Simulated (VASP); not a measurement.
# AgO (P2_1/c) in VASP: single point with BLYP+D3(BJ)

Aim: the single point of AgO with BLYP+D3(BJ).

Program: VASP 6.6.1. These are calculated values, not measurements. Logs are shortened: lines on timing, memory, paths and dates and some standing lists are left out, and cuts for length are marked.

## 1. The cell of the first run

Symmetry: P2_1/c, No. 14, monoclinic system. The conventional cell has a = 5.700 Å, b = 3.600 Å, c = 5.587 Å, α = 90.00°, β = 106.11°, γ = 90.00°. Ag (site symmetry -1) has 4 O at 2.14 to 2.59 Å within 2.8 Å. Ag (site symmetry -1) has 4 O at 2.07 Å within 2.7 Å. Within 2.7 Å of O (site symmetry 1) lie 4 Ag at 2.07 to 2.59 Å.

## 2. Single point, BLYP+D3(BJ)

Input file INCAR:

```
SYSTEM = AgO
PREC = Accurate ; ENCUT = 520
EDIFF = 1E-7 ; ISMEAR = 0
SIGMA = 0.01 ; LREAL = .FALSE.
LASPH = .TRUE. ; NELM = 60
ALGO = Normal ; ISIF = 2
LWAVE = .FALSE. ; LCHARG = .TRUE.
GGA = B5 ; ALDAX = 1.0
AGGAX = 1.0 ; AGGAC = 1.0
ALDAC = 0.0 ; IVDW = 12
VDW_S6 = 1.0 ; VDW_S8 = 2.6996
VDW_A1 = 0.4298 ; VDW_A2 = 4.2359
LELF = .TRUE. ; LVHAR = .TRUE.
NBANDS = 44
```

Input file KPOINTS:

```
Automatic mesh
0
G
  6 8 6
  0 0 0
```

Input file POSCAR:

```
AgO
1.0
    5.7000565909      0.0000000000      0.0385960374
    0.0000000000      3.5996991036      0.0000000000
   -1.5862995931      0.0000000000      5.3573339971
Ag O
4 4
Direct
    0.0000000000      0.0000000000      0.0000000000
    0.0000000000      0.5000000000      0.5000000000
    0.5000000000      0.0000000000      0.5000000000
    0.5000000000      0.5000000000      0.0000000000
    0.2861384627      0.3378000937      0.2264581026
    0.7138615373      0.8378000937      0.2735418974
    0.7138615373      0.6621999063      0.7735418974
    0.2861384627      0.1621999063      0.7264581026
```

Potentials or basis: VASP PAW PBE potentials, release 64 (Ag, O).

Started as:

```console
$ cat potpaw_PBE.64/Ag/POTCAR potpaw_PBE.64/O/POTCAR > POTCAR
$ mpirun -np 1 vasp_std > vasp.out
```

OUTCAR:

```text
SYSTEM = AgO
   PREC = Accurate
   ENCUT = 520
   EDIFF = 1E-7
   ISMEAR = 0
   LREAL = .FALSE.
   LASPH = .TRUE.
   NELM = 60
   ISIF = 2
   GGA = B5
   IVDW = 12
 IVDW          = 12

 ion  position               nearest neighbor table
   1  0.000  0.000  0.000-   5 2.14   7 2.14   6 2.59   8 2.59   2 3.32   2 3.32   2 3.32   2 3.32
                             4 3.37   4 3.37   4 3.37   4 3.37   3 3.39   3 3.39
   2  0.000  0.500  0.500-   6 2.14   8 2.14   7 2.59   5 2.59   1 3.32   1 3.32   1 3.32   1 3.32
                             3 3.37   3 3.37   3 3.37   3 3.37   4 3.39   4 3.39
   3  0.500  0.000  0.500-   5 2.07   7 2.07   6 2.07   8 2.07   4 3.32   4 3.32   4 3.32   4 3.32
                             2 3.37   2 3.37   2 3.37   2 3.37   1 3.39   1 3.39
   4  0.500  0.500  0.000-   6 2.07   8 2.07   7 2.07   5 2.07   3 3.32   3 3.32   3 3.32   3 3.32
                             1 3.37   1 3.37   1 3.37   1 3.37   2 3.39   2 3.39
   5  0.286  0.338  0.226-   3 2.07   4 2.07   1 2.14   2 2.59
   6  0.714  0.838  0.274-   4 2.07   3 2.07   2 2.14   1 2.59
   7  0.714  0.662  0.774-   3 2.07   4 2.07   1 2.14   2 2.59
   8  0.286  0.162  0.726-   4 2.07   3 2.07   2 2.14   1 2.59

  LATTYP: Found a simple monoclinic cell.
 ALAT       =     5.5872510196
 B/A-ratio  =     0.6442701592
 C/A-ratio  =     1.0202132032
 COS(beta)  =    -0.2774152531

  Lattice vectors:

 A1 = (  -1.5862995931,   0.0000000000,   5.3573339971)
 A2 = (   0.0000000000,  -3.5996991036,   0.0000000000)
 A3 = (   5.7000565909,   0.0000000000,   0.0385960374)

Analysis of symmetry for initial positions (statically):
=====================================================================
 Subroutine PRICEL returns:
 Original cell was already a primitive cell.

 Routine SETGRP: Setting up the symmetry group for a
 simple monoclinic supercell.

 Subroutine GETGRP returns: Found  4 space group operations
 (whereof  2 operations were pure point group operations)
 out of a pool of  4 trial point group operations.

The static configuration has the point symmetry S_2 .
 The point group associated with its full space group is C_2h.

Analysis of symmetry for dynamics (positions and initial velocities):
=====================================================================
 Subroutine PRICEL returns:
 Original cell was already a primitive cell.

 Routine SETGRP: Setting up the symmetry group for a
 simple monoclinic supercell.

 Subroutine GETGRP returns: Found  4 space group operations
 (whereof  2 operations were pure point group operations)
 out of a pool of  4 trial point group operations.

The dynamic configuration has the point symmetry S_2 .
 The point group associated with its full space group is C_2h.

 Subroutine INISYM returns: Found  4 space group operations
 (whereof  2 operations are pure point group operations),
 and found     1 'primitive' translations

----------------------------------------------------------------------------------------

                                     Primitive cell

  volume of cell :     110.1448

  direct lattice vectors                    reciprocal lattice vectors
     5.700056591  0.000000000  0.038596037     0.175085819  0.000000000  0.051842682
     0.000000000  3.599699104  0.000000000     0.000000000  0.277800997  0.000000000
    -1.586299593  0.000000000  5.357333997    -0.001261377  0.000000000  0.186286515

  length of vectors
     5.700187260  3.599699104  5.587251020     0.182599857  0.277800997  0.186290785

  position of ions in fractional coordinates (direct lattice)
     0.000000000  0.000000000  0.000000000
     0.000000000  0.500000000  0.500000000
     0.500000000  0.000000000  0.500000000
     0.500000000  0.500000000  0.000000000
     0.286138463  0.337800094  0.226458103
     0.713861537  0.837800094  0.273541897
     0.713861537  0.662199906  0.773541897
     0.286138463  0.162199906  0.726458103

  ion indices of the primitive-cell ions
   primitive index   ion index
                 1           1
                 2           2
                 3           3
                 4           4
                 5           5
                 6           6
                 7           7
                 8           8

----------------------------------------------------------------------------------------

 KPOINTS: Automatic mesh

Automatic generation of k-mesh.
 Grid dimensions read from file:
 generate k-points for:    6    8    6

 Generating k-lattice:

  Cartesian coordinates                     Fractional coordinates (reciprocal lattice)
     0.029180970  0.000000000  0.008640447     0.166666667  0.000000000  0.000000000
     0.000000000  0.034725125  0.000000000     0.000000000  0.125000000  0.000000000
    -0.000210230  0.000000000  0.031047752     0.000000000  0.000000000  0.166666667

  Length of vectors
     0.030433310  0.034725125  0.031048464

  Shift w.r.t. Gamma in fractional coordinates (k-lattice)
     0.000000000  0.000000000  0.000000000

 Subroutine IBZKPT returns following result:
 ===========================================

 Found    100 irreducible k-points:

 Following reciprocal coordinates:
            Coordinates               Weight
  0.000000  0.000000  0.000000      1.000000
  0.166667  0.000000  0.000000      2.000000
  0.333333  0.000000 -0.000000      2.000000
  0.500000  0.000000  0.000000      1.000000
  0.000000  0.125000  0.000000      2.000000
  0.166667  0.125000  0.000000      4.000000
[... 16 lines left out ...]
  0.333333  0.000000  0.166667      2.000000
  0.500000  0.000000  0.166667      2.000000
 [... further k-points ...]
   k-points           NKPTS =    100   k-points in BZ     NKDIM =    100   number of bands    NBANDS=     44
   number of dos      NEDOS =    301   number of ions     NIONS =      8
   total plane-waves  NPLWV =  49392
   dimension x,y,z NGX =    42 NGY =   28 NGZ =   42
   dimension x,y,z NGXF=    84 NGYF=   56 NGZF=   84
   ions per type =               4   4
   NGX,Y,Z   is equivalent  to a cutoff of  12.25, 12.93, 12.50 a.u.
   NGXF,Y,Z  is equivalent  to a cutoff of  24.50, 25.86, 24.99 a.u.
 SYSTEM =  AgO
   PREC   = accura    normal or accurate (medium, high low for compatibility)
   ISTART =      0    job   : 0-new  1-cont  2-samecut
   ICHARG =      2    charge: 1-file 2-atom 10-const
   ISPIN  =      1    spin polarized calculation?
   LNONCOLLINEAR =      F non collinear calculations
   LSORBIT =      F    spin-orbit coupling
   LASPH  =      T    aspherical Exc in radial PAW
   ENCUT  =  520.0 eV  38.22 Ry    6.18 a.u.  10.60  6.69 10.39*2*pi/ulx,y,z
   NELM   =     60;   NELMIN=  2; NELMDL= -5     # of ELM steps
   EDIFF  = 0.1E-06   stopping-criterion for ELM
   LREAL  =      F    real-space projection
   EDIFFG = 0.1E-05   stopping-criterion for IOM
   NSW    =      0    number of steps for IOM
   IBRION =     -1    ionic relax: 0-MD 1-quasi-New 2-CG
   NFREE  =      0    steps in history (QN), initial steepest desc. (CG)
   ISIF   =      2    stress and relaxation
   ISYM   =      2    0-nonsym 1-usesym 2-fastsym
   POTIM  = 0.5000    time-step for ionic-motion
   TEBEG  =    0.0;   TEEND  =   0.0 temperature during run
   PSTRESS=    0.0 pullay stress
   NELECT =      68.0000    total number of electrons
   NUPDOWN=      -1.0000    fix difference up-down
   EMIN   =  10.00;   EMAX   =-10.00  energy-range for DOS
   EFERMI =   0.00;   METHOD = LEGACY
   ISMEAR =     0;   SIGMA  =   0.01  broadening in eV -4-tet -1-fermi 0-gaus
   EFERMI_NEDOS =   21; number of points for ismear=-14 and -15
   IALGO  =     38    algorithm
   IMIX   =      4    mixing-type and parameters
     AMIX     =   0.40;   BMIX     =  1.00
     AMIX_MAG =   1.60;   BMIX_MAG =  1.00
  volume/ion in A,a.u.               =      13.77        92.91
  Fermi-wavevector in a.u.,A,eV,Ry     =   1.393980  2.634240 26.438565  1.943180
  Thomas-Fermi vector in A             =   2.517573
   LORBIT       =      0    0 simple, 1 ext, 2 COOP (PROOUT), +10 PAW based schemes
   GGA     = B5    functional components
   LHFCALC =     F    Hartree Fock is set to
   AEXX    =    0.0000 exact exchange contribution
   IVDW    =    12    specifies the selected vdW correction
   LEPSILON=     F    determine dielectric tensor
   LRPA    =     F    only Hartree local field effects (RPA)
 non-spin polarized calculation
 Gauss-broadening in eV      SIGMA  =   0.01
  energy-cutoff  :      520.00
  volume of cell :      110.14
 maximum number of plane-waves:      2991
   NGX = 21   NGY = 13   NGZ = 21

 number of electron      68.0000021 magnetization

 Free energy of the ion-electron system (eV)
  ---------------------------------------------------
  ext. energy  EPLUGINS =         0.00000000
  ---------------------------------------------------
  free energy    TOTEN  =       -28.52735928 eV

  energy without entropy =      -28.52734180  energy(sigma->0) =      -28.52735054

 E-fermi :   5.3133     XC(G=0): -10.7389

 val. band max:        5.3013524267   @ k =   0.5000   0.5000   0.5000
 cond. band min:       5.3227167488   @ k =   0.5000   0.0000   0.0000
 fundamental gap:      0.0213643221
 Fermi energy:         5.3132924867

 k-point     1 :       0.0000    0.0000    0.0000
  band No.  band energies     occupation
      1     -12.9632      2.00000
      2     -12.2834      2.00000
      3     -12.1383      2.00000
      4     -12.0684      2.00000
      5      -1.4378      2.00000
      6      -1.2994      2.00000
[... 36 lines left out ...]
     43      13.6419      0.00000
     44      16.6974      0.00000

 k-point     2 :       0.1667    0.0000    0.0000
  band No.  band energies     occupation
      1     -12.9295      2.00000
      2     -12.2696      2.00000
      3     -12.1795      2.00000
      4     -12.0833      2.00000
      5      -1.3600      2.00000
      6      -1.2288      2.00000
[... 36 lines left out ...]
     43      14.0842      0.00000
     44      16.3133      0.00000

 k-point     3 :       0.3333    0.0000   -0.0000
  band No.  band energies     occupation
      1     -12.8486      2.00000
      2     -12.2756      2.00000
      3     -12.2320      2.00000
      4     -12.1235      2.00000
      5      -1.1736      2.00000
      6      -1.1573      2.00000
[... 36 lines left out ...]
     43      14.8668      0.00000
     44      15.4274      0.00000

 k-point     4 :       0.5000    0.0000    0.0000
  band No.  band energies     occupation
      1     -12.7960      2.00000
      2     -12.3356      2.00000
      3     -12.1870      2.00000
      4     -12.1694      2.00000
      5      -1.1348      2.00000
      6      -1.0545      2.00000
[... 882 lines left out ...]
     43      14.3396      0.00000
     44      15.5028      0.00000

 k-point    23 :       0.3333    0.0000    0.1667
  band No.  band energies     occupation
      1     -12.7760      2.00000
      2     -12.3044      2.00000
      3     -12.2249      2.00000
      4     -12.1879      2.00000
      5      -1.1670      2.00000
      6      -0.9980      2.00000
[... 36 lines left out ...]
     43      14.1428      0.00000
     44      15.5188      0.00000

 k-point    24 :       0.5000    0.0000    0.1667
  band No.  band energies     occupation
      1     -12.7610      2.00000
      2     -12.3212      2.00000
      3     -12.2486      2.00000
      4     -12.1629      2.00000
      5      -1.1418      2.00000
      6      -0.9257      2.00000
[... 36 lines left out ...]
     43      14.6604      0.00000
     44      15.6285      0.00000

 [... further k-points ...]

------------------------ aborting loop because EDIFF is reached ----------------------------------------

 Edisp (eV)   -5.04232

 E8    (eV) :    -3.5583

  FORCE on cell =-STRESS in cart. coord.  units (eV):
  Direction    XX          YY          ZZ          XY          YZ          ZX
  --------------------------------------------------------------------------------------
  -------------------------------------------------------------------------------------
  Total       0.04015    -0.00238     0.14389     0.00000     0.00000     0.03029
  in kB       0.58408    -0.03467     2.09311     0.00000     0.00000     0.44065
  external pressure =        0.88 kB  Pullay stress =        0.00 kB

 VOLUME and BASIS-vectors are now :
 -----------------------------------------------------------------------------
  energy-cutoff  :      520.00
  volume of cell :      110.14
      direct lattice vectors                 reciprocal lattice vectors
     5.700056591  0.000000000  0.038596037     0.175085819  0.000000000  0.051842682
     0.000000000  3.599699104  0.000000000     0.000000000  0.277800997  0.000000000
    -1.586299593  0.000000000  5.357333997    -0.001261377  0.000000000  0.186286515

 POSITION                                       TOTAL-FORCE (eV/Angst)
 -----------------------------------------------------------------------------------
      0.00000      0.00000      0.00000        -0.000000     -0.000000      0.000000
     -0.79315      1.79985      2.67867        -0.000000     -0.000000      0.000000
      2.05688      0.00000      2.69797        -0.000000     -0.000000      0.000000
      2.85003      1.79985      0.01930        -0.000000     -0.000000      0.000000
      1.27178      1.21598      1.22426        -0.042446      0.020984      0.002060
      3.63513      3.01583      1.49301         0.042446      0.020984     -0.002060
      2.84198      2.38372      4.17167         0.042446     -0.020984     -0.002060
      0.47863      0.58387      3.90292        -0.042446     -0.020984      0.002060
 -----------------------------------------------------------------------------------
    total drift:                                0.000000     -0.000000     -0.000000

  FREE ENERGIE OF THE ION-ELECTRON SYSTEM (eV)
  ---------------------------------------------------
  free  energy   TOTEN  =       -33.5696835433 eV

  energy  without entropy=      -33.5696660669  energy(sigma->0) =      -33.56967481
```

It took 11 min on 1 thread of Intel Xeon 6975P-C, shared host; peak memory 0.47 GiB.

What came out:

- Free energy: -33.5697 eV
- Pressure: 0.1 GPa
- Largest force: 0.047 eV/Å
- Band gap on the k mesh: 0.02 eV, indirect (least direct gap 0.31 eV)
- Dispersion energy per atom: -0.630 eV

Forces in eV/Å, atoms in the order of the input:
```
Ag   0.000  0.000  0.000
Ag   0.000  0.000  0.000
Ag   0.000  0.000  0.000
Ag   0.000  0.000  0.000
O   -0.042  0.021  0.002
O    0.042  0.021 -0.002
O    0.042 -0.021 -0.002
O   -0.042 -0.021  0.002
```

Caveat: the PAW data sets were made with another functional, which shifts forces and pressure a little. A k mesh can miss the band edges.
